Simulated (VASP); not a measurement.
Calculation: PBE GGA with D3 dispersion (Becke-Johnson damping), VASP's PBE PAW potentials (set 64) (plane waves; VASP). For the first row: Run with 520 eV cut-off, 16×16×16 Γ-centred mesh, first-order Methfessel-Paxton smearing of 0.10 eV, potentials Mo_sv.

```
system    energy (eV/atom)
--------  ----------------
Mo (bcc)          -11.6564
Mo atom            -4.6495
```

Atoms are spin-polarised in a large box without symmetry, with the spin fixed by Hund's rule, and may not be in the lowest state of each functional; no zero-point energy is added.

The free atom lies at -4.6495 eV, so the cohesive energy of Mo is -4.6495 − (-11.6564) = 7.007 eV/atom. Measured: 6.840 eV/atom at 0 K (as given by Subrata Jana et al., The Journal of Chemical Physics (2018), arXiv:1807.00350; finite-temperature (and zero-point) corrections as in the cited sets).

The compound is Mo in the bcc structure.
